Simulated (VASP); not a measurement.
# Mn3GaC (Pm-3m) in VASP: single point with r2SCAN

Aim: the single point of Mn3GaC with r2SCAN.

Program: VASP 6.6.1. These are calculated values, not measurements. Logs are shortened: lines on timing, memory, paths and dates and some standing lists are left out, and cuts for length are marked.

### Step 1. The cell of the first run

It takes space group Pm-3m (No. 221, cubic). The conventional cell has a = 3.896 Å, b = 3.896 Å, c = 3.896 Å, α = 90.00°, β = 90.00°, γ = 90.00°. Mn (site symmetry 4/mmm) has 2 C at 1.95 Å within 2.6 Å. Mn (site symmetry 4/mmm) has 2 C at 1.95 Å within 2.6 Å. Within 3.6 Å of Ga (site symmetry m-3m) lie 12 Mn at 2.75 Å and 8 C at 3.37 Å. C (site symmetry m-3m) has 6 Mn at 1.95 Å within 2.6 Å.

### Step 2. Single point, r2SCAN

The input, POSCAR:

```
Mn3GaC
1.0
    7.7920000000      0.0000000000      0.0000000000
    0.0000000000      3.8960000000      0.0000000000
    0.0000000000      0.0000000000      3.8960000000
Mn Ga C
6 2 2
Direct
    0.0000000000      0.5000000000      0.5000000000
    0.2500000000      0.0000000000      0.5000000000
    0.2500000000      0.5000000000      0.0000000000
    0.5000000000      0.5000000000      0.5000000000
    0.7500000000      0.0000000000      0.5000000000
    0.7500000000      0.5000000000      0.0000000000
    0.0000000000      0.0000000000      0.0000000000
    0.5000000000      0.0000000000      0.0000000000
    0.2500000000      0.5000000000      0.5000000000
    0.7500000000      0.5000000000      0.5000000000
```

The input, INCAR.step1:

```
SYSTEM = Mn3GaC
ALGO = Normal
EDIFF = 1E-4
ENCUT = 520
GGA = PE
ISMEAR = -1
LASPH = .True.
LCHARG = .False.
LREAL = .False.
LWAVE = .True.
NBANDS = 67
NELM = 60
PREC = Accurate
SIGMA = 0.05
```

The input, INCAR.step2:

```
SYSTEM = Mn3GaC
ALGO = Normal
EDIFF = 1E-6
ENCUT = 520
ISIF = 2
ISMEAR = -1
ISTART = 1
LASPH = .True.
LCHARG = .False.
LMIXTAU = .True.
LREAL = .False.
LWAVE = .False.
METAGGA = R2SCAN
NBANDS = 67
NELM = 60
PREC = Accurate
SIGMA = 0.05
```

The input, KPOINTS:

```
k-points
0
Gamma
  4 7 7
  0 0 0
```

Potentials or basis: VASP PAW PBE potentials, release 64 (Mn_pv, Ga_d, C).

Command:

```bash
$ cat potpaw_PBE.64/Mn_pv/POTCAR potpaw_PBE.64/Ga_d/POTCAR potpaw_PBE.64/C/POTCAR > POTCAR
$ cp INCAR.step1 INCAR
$ mpirun -np 1 vasp_std > vasp.out
$ cp INCAR.step2 INCAR
$ mpirun -np 1 vasp_std > vasp.out
```

OUTCAR:

```text
SYSTEM = Mn3GaC
   EDIFF = 1E-6
   ENCUT = 520
   ISIF = 2
   ISMEAR = -1
   ISTART = 1
   LASPH = .True.
   LREAL = .False.
   METAGGA = R2SCAN
   NELM = 60
   PREC = Accurate

 ion  position               nearest neighbor table
   1  0.000  0.500  0.500-   9 1.95  10 1.95   5 2.75   6 2.75   7 2.75   2 2.75   3 2.75   3 2.75
                             6 2.75   7 2.75   2 2.75   5 2.75   7 2.75   7 2.75
   2  0.250  0.000  0.500-   9 1.95   9 1.95   4 2.75   7 2.75   8 2.75   1 2.75   3 2.75   7 2.75
                             8 2.75   1 2.75   3 2.75   4 2.75   3 2.75   3 2.75
   3  0.250  0.500  0.000-   9 1.95   9 1.95   4 2.75   7 2.75   8 2.75   1 2.75   1 2.75   2 2.75
                             4 2.75   2 2.75   2 2.75   7 2.75   8 2.75   2 2.75
   4  0.500  0.500  0.500-   9 1.95  10 1.95   5 2.75   6 2.75   8 2.75   2 2.75   3 2.75   3 2.75
                             6 2.75   8 2.75   2 2.75   5 2.75   8 2.75   8 2.75
   5  0.750  0.000  0.500-  10 1.95  10 1.95   6 2.75   7 2.75   8 2.75   1 2.75   6 2.75   7 2.75
                             8 2.75   1 2.75   4 2.75   6 2.75   4 2.75   6 2.75
   6  0.750  0.500  0.000-  10 1.95  10 1.95   5 2.75   7 2.75   8 2.75   1 2.75   1 2.75   4 2.75
                             5 2.75   4 2.75   5 2.75   7 2.75   8 2.75   5 2.75
   7  0.000  0.000  0.000-   1 2.75   2 2.75   3 2.75   5 2.75   6 2.75   1 2.75   2 2.75   5 2.75
                             1 2.75   3 2.75   6 2.75   1 2.75
   8  0.500  0.000  0.000-   2 2.75   3 2.75   4 2.75   5 2.75   6 2.75   2 2.75   4 2.75   5 2.75
                             3 2.75   4 2.75   6 2.75   4 2.75
   9  0.250  0.500  0.500-   1 1.95   2 1.95   3 1.95   4 1.95   3 1.95   2 1.95
  10  0.750  0.500  0.500-   1 1.95   4 1.95   5 1.95   6 1.95   6 1.95   5 1.95

  LATTYP: Found a simple tetragonal cell.
 ALAT       =     3.8960000000
 C/A-ratio  =     2.0000000000

  Lattice vectors:

 A1 = (   0.0000000000,   3.8960000000,   0.0000000000)
 A2 = (   0.0000000000,   0.0000000000,   3.8960000000)
 A3 = (   7.7920000000,   0.0000000000,   0.0000000000)

Analysis of symmetry for initial positions (statically):
=====================================================================
 Subroutine PRICEL returns following result:

  LATTYP: Found a simple cubic cell.
 ALAT       =     3.8960000000

  Lattice vectors:

 A1 = (   3.8960000000,   0.0000000000,   0.0000000000)
 A2 = (   0.0000000000,   3.8960000000,   0.0000000000)
 A3 = (   0.0000000000,   0.0000000000,   3.8960000000)

   2 primitive cells build up your supercell.

 Routine SETGRP: Setting up the symmetry group for a
 simple tetragonal supercell.

 Subroutine GETGRP returns: Found 16 space group operations
 (whereof 16 operations were pure point group operations)
 out of a pool of 16 trial point group operations.

The static configuration has the point symmetry D_4h.

Analysis of symmetry for dynamics (positions and initial velocities):
=====================================================================
 Subroutine PRICEL returns following result:

  LATTYP: Found a simple cubic cell.
 ALAT       =     3.8960000000

  Lattice vectors:

 A1 = (   3.8960000000,   0.0000000000,   0.0000000000)
 A2 = (   0.0000000000,   3.8960000000,   0.0000000000)
 A3 = (   0.0000000000,   0.0000000000,   3.8960000000)

   2 primitive cells build up your supercell.

 Routine SETGRP: Setting up the symmetry group for a
 simple tetragonal supercell.

 Subroutine GETGRP returns: Found 16 space group operations
 (whereof 16 operations were pure point group operations)
 out of a pool of 16 trial point group operations.

The dynamic configuration has the point symmetry D_4h.

 Subroutine INISYM returns: Found 16 space group operations
 (whereof 16 operations are pure point group operations),
 and found     2 'primitive' translations

----------------------------------------------------------------------------------------

                                     Primitive cell

  volume of cell :      59.1367

  direct lattice vectors                    reciprocal lattice vectors
     3.896000000  0.000000000  0.000000000     0.256673511  0.000000000  0.000000000
     0.000000000  3.896000000  0.000000000     0.000000000  0.256673511  0.000000000
     0.000000000  0.000000000  3.896000000     0.000000000  0.000000000  0.256673511

  length of vectors
     3.896000000  3.896000000  3.896000000     0.256673511  0.256673511  0.256673511

  position of ions in fractional coordinates (direct lattice)
     0.000000000  0.500000000  0.500000000
     0.500000000  0.000000000  0.500000000
     0.500000000  0.500000000  0.000000000
     0.000000000  0.000000000  0.000000000
     0.500000000  0.500000000  0.500000000

  ion indices of the primitive-cell ions
   primitive index   ion index
                 1           1
                 2           2
                 3           3
                 4           7
                 5           9

----------------------------------------------------------------------------------------

 KPOINTS: k-points

Automatic generation of k-mesh.
 Grid dimensions read from file:
 generate k-points for:    4    7    7

 Generating k-lattice:

  Cartesian coordinates                     Fractional coordinates (reciprocal lattice)
     0.032084189  0.000000000  0.000000000     0.250000000  0.000000000  0.000000000
     0.000000000  0.036667644  0.000000000     0.000000000  0.142857143  0.000000000
     0.000000000  0.000000000  0.036667644     0.000000000  0.000000000  0.142857143

  Length of vectors
     0.032084189  0.036667644  0.036667644

  Shift w.r.t. Gamma in fractional coordinates (k-lattice)
     0.000000000  0.000000000  0.000000000

 Subroutine IBZKPT returns following result:
 ===========================================

 Found     30 irreducible k-points:

 Following reciprocal coordinates:
            Coordinates               Weight
  0.000000  0.000000  0.000000      1.000000
  0.250000  0.000000  0.000000      2.000000
  0.500000  0.000000  0.000000      1.000000
  0.000000  0.142857  0.000000      4.000000
  0.250000  0.142857  0.000000      8.000000
  0.500000  0.142857  0.000000      4.000000
[... 16 lines left out ...]
  0.250000  0.285714  0.285714      8.000000
  0.500000  0.285714  0.285714      4.000000
 [... further k-points ...]
   k-points           NKPTS =     30   k-points in BZ     NKDIM =     30   number of bands    NBANDS=     67
   number of dos      NEDOS =    301   number of ions     NIONS =     10
   total plane-waves  NPLWV =  54000
   dimension x,y,z NGX =    60 NGY =   30 NGZ =   30
   dimension x,y,z NGXF=   120 NGYF=   60 NGZF=   60
   ions per type =               6   2   2
   NGX,Y,Z   is equivalent  to a cutoff of  12.80, 12.80, 12.80 a.u.
   NGXF,Y,Z  is equivalent  to a cutoff of  25.60, 25.60, 25.60 a.u.
 SYSTEM =  Mn3GaC
   PREC   = accura    normal or accurate (medium, high low for compatibility)
   ISTART =      1    job   : 0-new  1-cont  2-samecut
   ICHARG =      0    charge: 1-file 2-atom 10-const
   ISPIN  =      1    spin polarized calculation?
   LNONCOLLINEAR =      F non collinear calculations
   LSORBIT =      F    spin-orbit coupling
   LASPH  =      T    aspherical Exc in radial PAW
   ENCUT  =  520.0 eV  38.22 Ry    6.18 a.u.  14.49  7.24  7.24*2*pi/ulx,y,z
   NELM   =     60;   NELMIN=  2; NELMDL=  0     # of ELM steps
   EDIFF  = 0.1E-05   stopping-criterion for ELM
   LREAL  =      F    real-space projection
   EDIFFG = 0.1E-04   stopping-criterion for IOM
   NSW    =      0    number of steps for IOM
   IBRION =     -1    ionic relax: 0-MD 1-quasi-New 2-CG
   NFREE  =      0    steps in history (QN), initial steepest desc. (CG)
   ISIF   =      2    stress and relaxation
   ISYM   =      2    0-nonsym 1-usesym 2-fastsym
   POTIM  = 0.5000    time-step for ionic-motion
   TEBEG  =    0.0;   TEEND  =   0.0 temperature during run
   PSTRESS=    0.0 pullay stress
   NELECT =     112.0000    total number of electrons
   NUPDOWN=      -1.0000    fix difference up-down
   EMIN   =  10.00;   EMAX   =-10.00  energy-range for DOS
   EFERMI =   0.00;   METHOD = LEGACY
   ISMEAR =    -1;   SIGMA  =   0.05  broadening in eV -4-tet -1-fermi 0-gaus
   EFERMI_NEDOS =   21; number of points for ismear=-14 and -15
   IALGO  =     38    algorithm
   IMIX   =      4    mixing-type and parameters
     AMIX     =   0.40;   BMIX     =  1.00
     AMIX_MAG =   1.60;   BMIX_MAG =  1.00
  volume/ion in A,a.u.               =      11.83        79.81
  Fermi-wavevector in a.u.,A,eV,Ry     =   1.607627  3.037974 35.163764  2.584464
  Thomas-Fermi vector in A             =   2.703625
   LORBIT       =      0    0 simple, 1 ext, 2 COOP (PROOUT), +10 PAW based schemes
   METAGGA = R2SCAN    functional components
   LHFCALC =     F    Hartree Fock is set to
   AEXX    =    0.0000 exact exchange contribution
   IVDW    =     0    specifies the selected vdW correction
   LEPSILON=     F    determine dielectric tensor
   LRPA    =     F    only Hartree local field effects (RPA)
 non-spin polarized calculation
  energy-cutoff  :      520.00
  volume of cell :      118.27
 maximum number of plane-waves:      3214
 NGX is ok and might be reduce to    60
   NGX = 29   NGY = 15   NGZ = 15

 number of electron     111.9999752 magnetization

 Free energy of the ion-electron system (eV)
  ---------------------------------------------------
  ext. energy  EPLUGINS =         0.00000000
  ---------------------------------------------------
  free energy    TOTEN  =      -128.15755818 eV

  energy without entropy =     -128.01518357  energy(sigma->0) =     -128.08637087

 E-fermi :   8.1217     XC(G=0): -14.0027

 val. band max:        8.1205775709   @ k =   0.0000   0.2857   0.0000
 cond. band min:       8.1236174596   @ k =   0.5000   0.1429   0.1429
 fundamental gap:      0.0030398886
 Fermi energy:         8.1216838982

 k-point     1 :       0.0000    0.0000    0.0000
  band No.  band energies     occupation
      1     -41.7717      2.00000
      2     -41.7716      2.00000
      3     -41.7716      2.00000
      4     -41.7401      2.00000
      5     -41.7401      2.00000
      6     -41.7010      2.00000
[... 1669 lines left out ...]
     66       9.8503      0.00000
     67      10.3876      0.00000

 [... further k-points ...]

------------------------ aborting loop because EDIFF is reached ----------------------------------------

  FORCE on cell =-STRESS in cart. coord.  units (eV):
  Direction    XX          YY          ZZ          XY          YZ          ZX
  --------------------------------------------------------------------------------------
  -------------------------------------------------------------------------------------
  Total      -16.5753410    -16.5965457    -16.5965457      0.0000000      0.0000000      0.0000000
  in kB     -224.5361204   -224.8233679   -224.8233679      0.0000000      0.0000000      0.0000000
  external PRESSURE =    -224.7276187 kB  Pullay stress =       0.0000000 kB

 VOLUME and BASIS-vectors are now :
 -----------------------------------------------------------------------------
  energy-cutoff  :      520.00
  volume of cell :      118.27
      direct lattice vectors                 reciprocal lattice vectors
     7.792000000  0.000000000  0.000000000     0.128336756  0.000000000  0.000000000
     0.000000000  3.896000000  0.000000000     0.000000000  0.256673511  0.000000000
     0.000000000  0.000000000  3.896000000     0.000000000  0.000000000  0.256673511

 POSITION                                       TOTAL-FORCE (eV/Angst)
 -----------------------------------------------------------------------------------
      0.00000      1.94800      1.94800        -0.000000     -0.000000     -0.000000
      1.94800      0.00000      1.94800        -0.000000     -0.000000     -0.000000
      1.94800      1.94800      0.00000        -0.000000     -0.000000     -0.000000
      3.89600      1.94800      1.94800        -0.000000     -0.000000      0.000000
      5.84400      0.00000      1.94800        -0.000000     -0.000000     -0.000000
      5.84400      1.94800      0.00000         0.000000      0.000000     -0.000000
      0.00000      0.00000      0.00000        -0.000000     -0.000000     -0.000000
      3.89600      0.00000      0.00000        -0.000000      0.000000      0.000000
      1.94800      1.94800      1.94800        -0.000000     -0.000000     -0.000000
      5.84400      1.94800      1.94800        -0.000000     -0.000000     -0.000000
 -----------------------------------------------------------------------------------
    total drift:                                0.000000     -0.000000     -0.000000

  FREE ENERGIE OF THE ION-ELECTRON SYSTEM (eV)
  ---------------------------------------------------
  free  energy   TOTEN  =      -128.1575581775 eV

  energy  without entropy=     -128.0151835698  energy(sigma->0) =     -128.08637087
```

Wall time 8.4 min (1 thread of Intel Xeon Platinum 8559C (Emerald Rapids), shared host); peak memory 0.35 GiB.

What came out:

| Item | Value |
| --- | --- |
| Free energy | -128.1576 eV |
| Pressure | -22.5 GPa |
| Band gap on the k mesh | zero (bands 56 and 57 overlap by 0.24 eV) |

Caveat: the cell stands under tension; the PAW data sets were made with another functional, which shifts forces and pressure a little; the run has no spin polarisation. Spin polarisation is off, so any magnetic state and its effect on volume and gap are missing.
